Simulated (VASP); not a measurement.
# ScGa3 (Pm-3m) in VASP: notebook, part 2 of 2

VASP 6.6.1. The steps go on from the part before.

### 3 Relaxation of cell and atoms, PBEsol

This run uses another cell than the first one, of 16.63 Å³/atom, 0.969 times its volume.

INCAR reads:

```
ALGO     = Normal         # electronic algorithm
EDIFF    = 1E-7           # SCF threshold, eV
EDIFFG   = -0.002         # ionic threshold
ENCUT    = 520            # plane-wave cutoff, eV
GGA      = PS             # functional
IBRION   = 2              # ionic algorithm
ISIF     = 3              # what is computed and relaxed
ISMEAR   = 0              # smearing method
LASPH    = True           # aspherical terms in the spheres
LCHARG   = False          # write CHGCAR
LREAL    = False          # projectors in reciprocal space
LWAVE    = False          # write WAVECAR
NELM     = 80             # most SCF steps
NSW      = 80             # ionic steps
PREC     = Accurate       # precision mode
SIGMA    = 0.3            # smearing width, eV
```

KPOINTS reads:

```
k-points
0
Gamma
  10 10 10
```

POSCAR reads:

```
ScGa3                                   
1.0
    4.0519214266      0.0000000000     -0.0000000000
   -0.0000000000      4.0519214266      0.0000000000
   -0.0000000000     -0.0000000000      4.0519214266
  Sc              Ga            
     1     3
Direct
     0.0000000000000000    0.0000000000000000    0.0000000000000000
     1.0000000000000000    0.5000000000000000    0.5000000000000000
     0.5000000000000000    0.0000000000000000    0.5000000000000000
     0.5000000000000000    0.5000000000000000    0.0000000000000000
```

Potentials or basis: VASP PAW PBE potentials, release 64 (Sc_sv, Ga_d).

The run is started by

```
$ cat potpaw_PBE.64/Sc_sv/POTCAR potpaw_PBE.64/Ga_d/POTCAR > POTCAR
$ mpirun -np 1 vasp_std > vasp.out
```

OUTCAR:

```text
EDIFF = 1E-7
   EDIFFG = -0.002
   ENCUT = 520
   GGA = PS
   IBRION = 2
   ISIF = 3
   ISMEAR = 0
   LASPH = True
   LREAL = False
   NELM = 80
   NSW = 80
   PREC = Accurate

 ion  position               nearest neighbor table
   1  0.000  0.000  0.000-   2 2.87   3 2.87   4 2.87   2 2.87   3 2.87   2 2.87   4 2.87   2 2.87
                             3 2.87   4 2.87   3 2.87   4 2.87
   2  0.000  0.500  0.500-   1 2.87   3 2.87   4 2.87   1 2.87   4 2.87   1 2.87   3 2.87   1 2.87
                             3 2.87   4 2.87   4 2.87   3 2.87
   3  0.500  0.000  0.500-   1 2.87   2 2.87   4 2.87   1 2.87   4 2.87   2 2.87   4 2.87   4 2.87
                             1 2.87   2 2.87   1 2.87   2 2.87
   4  0.500  0.500  0.000-   1 2.87   2 2.87   3 2.87   2 2.87   3 2.87   1 2.87   3 2.87   3 2.87
                             1 2.87   2 2.87   2 2.87   1 2.87

  LATTYP: Found a simple cubic cell.
 ALAT       =     4.0519214266

  Lattice vectors:

 A1 = (   4.0519214266,   0.0000000000,   0.0000000000)
 A2 = (   0.0000000000,   4.0519214266,   0.0000000000)
 A3 = (   0.0000000000,   0.0000000000,   4.0519214266)

Analysis of symmetry for initial positions (statically):
=====================================================================
 Subroutine PRICEL returns:
 Original cell was already a primitive cell.

 Routine SETGRP: Setting up the symmetry group for a
 simple cubic supercell.

 Subroutine GETGRP returns: Found 48 space group operations
 (whereof 48 operations were pure point group operations)
 out of a pool of 48 trial point group operations.

The static configuration has the point symmetry O_h .

Analysis of symmetry for dynamics (positions and initial velocities):
=====================================================================
 Subroutine PRICEL returns:
 Original cell was already a primitive cell.

 Routine SETGRP: Setting up the symmetry group for a
 simple cubic supercell.

 Subroutine GETGRP returns: Found 48 space group operations
 (whereof 48 operations were pure point group operations)
 out of a pool of 48 trial point group operations.

The dynamic configuration has the point symmetry O_h .

 Subroutine INISYM returns: Found 48 space group operations
 (whereof 48 operations are pure point group operations),
 and found     1 'primitive' translations

----------------------------------------------------------------------------------------

                                     Primitive cell

  volume of cell :      66.5247

  direct lattice vectors                    reciprocal lattice vectors
     4.051921427  0.000000000  0.000000000     0.246796493  0.000000000  0.000000000
     0.000000000  4.051921427  0.000000000     0.000000000  0.246796493  0.000000000
     0.000000000  0.000000000  4.051921427     0.000000000  0.000000000  0.246796493

  length of vectors
     4.051921427  4.051921427  4.051921427     0.246796493  0.246796493  0.246796493

  position of ions in fractional coordinates (direct lattice)
     0.000000000  0.000000000  0.000000000
     0.000000000  0.500000000  0.500000000
     0.500000000  0.000000000  0.500000000
     0.500000000  0.500000000  0.000000000

  ion indices of the primitive-cell ions
   primitive index   ion index
                 1           1
                 2           2
                 3           3
                 4           4

[... 30 lines left out ...]
  0.200000  0.000000  0.000000      6.000000
  0.300000  0.000000  0.000000      6.000000
  0.400000  0.000000  0.000000      6.000000
  0.500000  0.000000  0.000000      3.000000
[... 16 lines left out ...]
  0.200000  0.100000  0.100000     24.000000
  0.300000  0.100000  0.100000     24.000000
 [... further k-points ...]
   k-points           NKPTS =     56   k-points in BZ     NKDIM =     56   number of bands    NBANDS=     30
   number of dos      NEDOS =    301   number of ions     NIONS =      4
   total plane-waves  NPLWV =  27000
   dimension x,y,z NGX =    30 NGY =   30 NGZ =   30
   dimension x,y,z NGXF=    60 NGYF=   60 NGZF=   60
   ions per type =               1   3
   NGX,Y,Z   is equivalent  to a cutoff of  12.31, 12.31, 12.31 a.u.
   NGXF,Y,Z  is equivalent  to a cutoff of  24.62, 24.62, 24.62 a.u.
 SYSTEM =  unknown system
   PREC   = accura    normal or accurate (medium, high low for compatibility)
   ISTART =      0    job   : 0-new  1-cont  2-samecut
   ICHARG =      2    charge: 1-file 2-atom 10-const
   ISPIN  =      1    spin polarized calculation?
   LNONCOLLINEAR =      F non collinear calculations
   LSORBIT =      F    spin-orbit coupling
   LASPH  =      T    aspherical Exc in radial PAW
   ENCUT  =  520.0 eV  38.22 Ry    6.18 a.u.   7.53  7.53  7.53*2*pi/ulx,y,z
   NELM   =     80;   NELMIN=  2; NELMDL= -5     # of ELM steps
   EDIFF  = 0.1E-06   stopping-criterion for ELM
   LREAL  =      F    real-space projection
   EDIFFG = -.2E-02   stopping-criterion for IOM
   NSW    =     80    number of steps for IOM
   IBRION =      2    ionic relax: 0-MD 1-quasi-New 2-CG
   NFREE  =      1    steps in history (QN), initial steepest desc. (CG)
   ISIF   =      3    stress and relaxation
   ISYM   =      2    0-nonsym 1-usesym 2-fastsym
   POTIM  = 0.5000    time-step for ionic-motion
   TEBEG  =    0.0;   TEEND  =   0.0 temperature during run
   PSTRESS=    0.0 pullay stress
   NELECT =      50.0000    total number of electrons
   NUPDOWN=      -1.0000    fix difference up-down
   EMIN   =  10.00;   EMAX   =-10.00  energy-range for DOS
   EFERMI =   0.00;   METHOD = LEGACY
   ISMEAR =     0;   SIGMA  =   0.30  broadening in eV -4-tet -1-fermi 0-gaus
   EFERMI_NEDOS =   21; number of points for ismear=-14 and -15
   IALGO  =     38    algorithm
   IMIX   =      4    mixing-type and parameters
     AMIX     =   0.40;   BMIX     =  1.00
     AMIX_MAG =   1.60;   BMIX_MAG =  1.00
  volume/ion in A,a.u.               =      16.63       112.23
  Fermi-wavevector in a.u.,A,eV,Ry     =   1.488460  2.812781 30.143884  2.215513
  Thomas-Fermi vector in A             =   2.601492
   LORBIT       =      0    0 simple, 1 ext, 2 COOP (PROOUT), +10 PAW based schemes
   GGA     = PS    functional components
   LHFCALC =     F    Hartree Fock is set to
   AEXX    =    0.0000 exact exchange contribution
   IVDW    =     0    specifies the selected vdW correction
   LEPSILON=     F    determine dielectric tensor
   LRPA    =     F    only Hartree local field effects (RPA)
 conjugate gradient relaxation of ions
 non-spin polarized calculation
 Gauss-broadening in eV      SIGMA  =   0.30
  energy-cutoff  :      520.00
  volume of cell :       66.52
 maximum number of plane-waves:      1856
   NGX = 15   NGY = 15   NGZ = 15

 number of electron      50.0000066 magnetization

 Free energy of the ion-electron system (eV)
  ---------------------------------------------------
  ext. energy  EPLUGINS =         0.00000000
  ---------------------------------------------------
  free energy    TOTEN  =       -18.89792314 eV

  energy without entropy =      -18.83196085  energy(sigma->0) =      -18.86494199

 E-fermi :   6.6389     XC(G=0): -11.7875

 val. band max:        6.5733682490   @ k =   0.2000   0.1000   0.0000
 cond. band min:       6.6546257052   @ k =   0.5000   0.5000   0.1000
 fundamental gap:      0.0812574562
 Fermi energy:         6.6388525762

 k-point     1 :       0.0000    0.0000    0.0000
  band No.  band energies     occupation
      1     -42.3870      2.00000
      2     -21.1707      2.00000
      3     -21.1707      2.00000
      4     -21.1707      2.00000
      5      -8.5553      2.00000
      6      -8.5258      2.00000
[... 781 lines left out ...]
     29       8.9160      0.00000
     30      10.1643      0.00000

 [... further k-points ...]

------------------------ aborting loop because EDIFF is reached ----------------------------------------

  FORCE on cell =-STRESS in cart. coord.  units (eV):
  Direction    XX          YY          ZZ          XY          YZ          ZX
  --------------------------------------------------------------------------------------
  -------------------------------------------------------------------------------------
  Total       -0.0066093     -0.0066093     -0.0066093      0.0000000     -0.0000000      0.0000000
  in kB       -0.1591781     -0.1591781     -0.1591781      0.0000000     -0.0000000      0.0000000
  external PRESSURE =      -0.1591781 kB  Pullay stress =       0.0000000 kB

 VOLUME and BASIS-vectors are now :
 -----------------------------------------------------------------------------
  energy-cutoff  :      520.00
  volume of cell :       66.52
      direct lattice vectors                 reciprocal lattice vectors
     4.051921427  0.000000000  0.000000000     0.246796493  0.000000000  0.000000000
     0.000000000  4.051921427  0.000000000     0.000000000  0.246796493  0.000000000
     0.000000000  0.000000000  4.051921427     0.000000000  0.000000000  0.246796493

 POSITION                                       TOTAL-FORCE (eV/Angst)
 -----------------------------------------------------------------------------------
      0.00000      0.00000      0.00000         0.000000      0.000000      0.000000
      0.00000      2.02596      2.02596         0.000000      0.000000      0.000000
      2.02596      0.00000      2.02596         0.000000      0.000000      0.000000
      2.02596      2.02596      0.00000         0.000000      0.000000      0.000000
 -----------------------------------------------------------------------------------
    total drift:                                0.000000      0.000000     -0.000000

  FREE ENERGIE OF THE ION-ELECTRON SYSTEM (eV)
  ---------------------------------------------------
  free  energy   TOTEN  =       -18.8979231371 eV

  energy  without entropy=      -18.8319608453  energy(sigma->0) =      -18.86494199

 reached required accuracy - stopping structural energy minimisation
```

It took 44 s on 1 thread of Intel Xeon Platinum 8559C (Emerald Rapids), shared host; peak memory 0.23 GiB.

Results:

* Free energy: -18.8979 eV
* Pressure after relaxing: 0.0 GPa
* Band gap on the k mesh: none (metal or under the smearing width)

Final structure:
```
Sc Ga
1.0
     4.05192    0.00000    0.00000
     0.00000    4.05192    0.00000
     0.00000    0.00000    4.05192
Sc Ga
1 3
Direct
  0.00000 0.00000 0.00000
  0.00000 0.50000 0.50000
  0.50000 0.00000 0.50000
  0.50000 0.50000 0.00000
```

Levels at points of the mesh, in eV from the Fermi level:
```
           k point  band 22  band 23  band 24  band 25  band 26  band 27  band 28  band 29
(0.00, 0.00, 0.00)    -3.22    -2.07    -2.07    -2.07     1.75     1.75     1.75     3.05
(0.50, 0.00, 0.00)    -1.78    -1.78    -1.31    -1.17     1.46     1.46     1.86     1.93
(0.50, 0.50, 0.00)    -6.61    -4.53    -0.51    -0.51     1.36     1.98     2.31     2.32
(0.50, 0.50, 0.50)    -5.76    -4.73    -3.18    -3.18    -3.18     2.39     2.58     2.58
```

Caveat: the relaxation stopped at its first step, so nothing moved; the PAW data sets were made with another functional, which shifts forces and pressure a little.
